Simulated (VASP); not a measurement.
# Settings for BP: GW0 in imaginary time, energies updated in G on PBE

BP, F-43m (no. 216), 2 atoms in the cell. PBE, GW; PAW potentials P_GW, B_GW (PBE set). VASP 6.6.1.

Wanted: quasiparticle gap at the zone centre within 0.1 eV; correction of the gap between the band edges on the mesh within 0.1 eV.

GW scheme: evGW0 low-scaling; Iterations: 4; Orbital cutoff (eV): 400.

Correction of the gap between the band edges on the mesh: the quasiparticle gap less the starting one, each between the band edges on the mesh, wherever they lie.

POSCAR:
```
BP
1.0
    0.0000000000      2.2690000000      2.2690000000
    2.2690000000      0.0000000000      2.2690000000
    2.2690000000      2.2690000000      0.0000000000
P B
1 1
Direct
    0.7500000000      0.7500000000      0.7500000000
    0.0000000000      0.0000000000      0.0000000000
```

The series start from Grid for exchange (PRECFOCK): Normal; Frequency points: 12; Response cutoff (eV): 130; Band count (at most all that the basis holds): filled + 1.5 x plane waves under ENCUTGW; k mesh: 2 2 2; Groups of time points: set by MAXMEM. Each series keeps the choices made before it, and each single choice may use up half of a tolerance. Times cover all steps of a run.

## Grid for exchange (PRECFOCK)

| Grid for exchange (PRECFOCK) | Quasiparticle gap at the zone centre (eV) | Correction of the gap between the band edges on the mesh (eV) |
|---|---|---|
| Normal | 4.19 | 0.55 |
| Fast | 4.19 | 0.55 |
| Low | 4.19 | 0.55 |

Chosen: Low; it ran faster than the first row here, though the host's load varied.

## Frequency points

| Frequency points | Quasiparticle gap at the zone centre (eV) | Correction of the gap between the band edges on the mesh (eV) |
|---|---|---|
| 4 | 8.22 | 4.04 |
| 6 | 5.01 | 0.96 |
| 8 | 3.92 | 0.44 |
| 12 | 4.19 | 0.55 |
| 16 | 4.17 | 0.53 |
| 20 (reference) | 4.16 | 0.53 |

Chosen: 12, the loosest value from which every tighter one stays within half of the tolerance.

## Response cutoff (eV)

| Response cutoff (eV) | Quasiparticle gap at the zone centre (eV) | Correction of the gap between the band edges on the mesh (eV) |
|---|---|---|
| 50 | 3.92 | 0.14 |
| 100 | 4.11 | 0.44 |
| 130 | 4.19 | 0.55 |
| 150 | 4.22 | 0.58 |
| 200 (reference) | 4.23 | 0.63 |

Chosen: 150.

## Band count (at most all that the basis holds)

| Band count (at most all that the basis holds) | Quasiparticle gap at the zone centre (eV) | Correction of the gap between the band edges on the mesh (eV) | Time (s) |
|---|---|---|---|
| filled + 0.15 x plane waves under ENCUTGW | 4.23 | 0.46 | 21 |
| filled + 0.4 x plane waves under ENCUTGW | 4.16 | 0.48 | 20 |
| filled + 0.8 x plane waves under ENCUTGW | 4.21 | 0.56 | 25 |
| filled + 1.5 x plane waves under ENCUTGW | 4.22 | 0.58 | 26 |
| filled + 2.0 x plane waves under ENCUTGW (reference) | 4.21 | 0.58 | 25 |

Chosen: filled + 0.8 x plane waves under ENCUTGW.

## k mesh

| k mesh | Quasiparticle gap at the zone centre (eV) | Correction of the gap between the band edges on the mesh (eV) |
|---|---|---|
| 2 2 2 | 4.21 | 0.56 |
| 4 4 4 (reference) | 4.37 | 0.69 |

Chosen: 4 4 4; the next looser run is off by more than half of the tolerance, so convergence isn't shown beyond this value.

## Groups of time points

| Groups of time points | Quasiparticle gap at the zone centre (eV) | Correction of the gap between the band edges on the mesh (eV) | Time (s) |
|---|---|---|---|
| set by MAXMEM | 4.37 | 0.69 | 182 |
| 2 | 4.37 | 0.69 | 176 |
| 4 | 4.37 | 0.69 | 157 |

Chosen: set by MAXMEM; no other choice that stays within half of the tolerance saves 30 % of the time.

Also changed on the way: bands in all (NBANDS): 80.

A joint check of all choices isn't shown.

## The input

INCAR.step1:
```
ALGO     = Normal         # electronic algorithm
EDIFF    = 1E-8           # SCF threshold, eV
ENCUT    = 400            # plane-wave cutoff, eV
GGA      = PE             # functional
ISMEAR   = 0              # smearing method
LASPH    = True           # aspherical terms in the spheres
LCHARG   = False          # write CHGCAR
LREAL    = False          # projectors in reciprocal space
LWAVE    = True           # write WAVECAR
NELM     = 150            # most SCF steps
PREC     = Accurate       # precision mode
SIGMA    = 0.05           # smearing width, eV
```

INCAR.step2, as INCAR.step1 but for:
```
- ALGO = Normal
- NELM = 150
+ ALGO = Exact
+ ISTART = 1
+ LOPTICS = True
+ NBANDS = 80
+ NELM = 1
```

INCAR.step3, as INCAR.step2 but for:
```
- ALGO = Exact
- EDIFF = 1E-8
- LOPTICS = True
- LWAVE = True
- NELM = 1
+ ALGO = EVGW0R
+ ENCUTGW = 150
+ LFOCKSTD = True
+ LWAVE = False
+ MAXMEM = 1800
+ NBANDSGW = 8
+ NELMGW = 4
+ NOMEGA = 12
+ PRECFOCK = Low
```

KPOINTS:
```
Automatic mesh
0
Gamma
  4 4 4
  0 0 0
```

Commands (each step's output is kept before the next begins):
```
cat potpaw_PBE.64/P_GW/POTCAR potpaw_PBE.64/B_GW/POTCAR > POTCAR
cp INCAR.step1 INCAR
mpirun -np 4 vasp_std > vasp.out
cp INCAR.step2 INCAR
mpirun -np 4 vasp_std > vasp.out
cp INCAR.step3 INCAR
mpirun -np 4 vasp_std > vasp.out
```

The chosen input took VASP 6.6.1 182 s on 4 cores (Intel Xeon 6975P-C (Granite Rapids)), a shared host.

## An input that fails: LOPTICS left out

It runs to its end, but against the unchanged starting input it is off by 6.44 eV in the quasiparticle gap at the zone centre, 6.48 eV in the correction of the gap between the band edges on the mesh.

Changes against the starting input:
```
(step 2)
- LOPTICS = True
```
